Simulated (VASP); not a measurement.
These are SCAN meta-GGA, VASP's PBE PAW potentials (set 64) (plane waves; VASP) values and carry that method's errors. For the first row: Numerical set-up: 520 eV cut-off, 8×8×8 Γ-centred mesh, first-order Methfessel-Paxton smearing of 0.10 eV, potentials Cu Au.

```csv
system,energy (eV/atom)
Cu3Au (L1_2),-28.7418
Cu (fcc),-15.1356
Au (fcc),-69.1934
```

The references are the elements' solids at the same level; no temperature or zero-point terms are added.  Spin-orbit coupling is left out; its effect on gold's total energy largely cancels between the alloy and the element.

Task: What is the formation energy per atom of Cu3Au?

Result: The references average (3×(-15.1356) + 1×(-69.1934))/4 = -28.6501 eV, so the formation energy is -28.7418 − (-28.6501) = -0.092 eV/atom. Measured: -0.074 eV/atom at 320 K (as given by Niraj K. Nepal et al., Physical Review B (2019), arXiv:1905.09348).
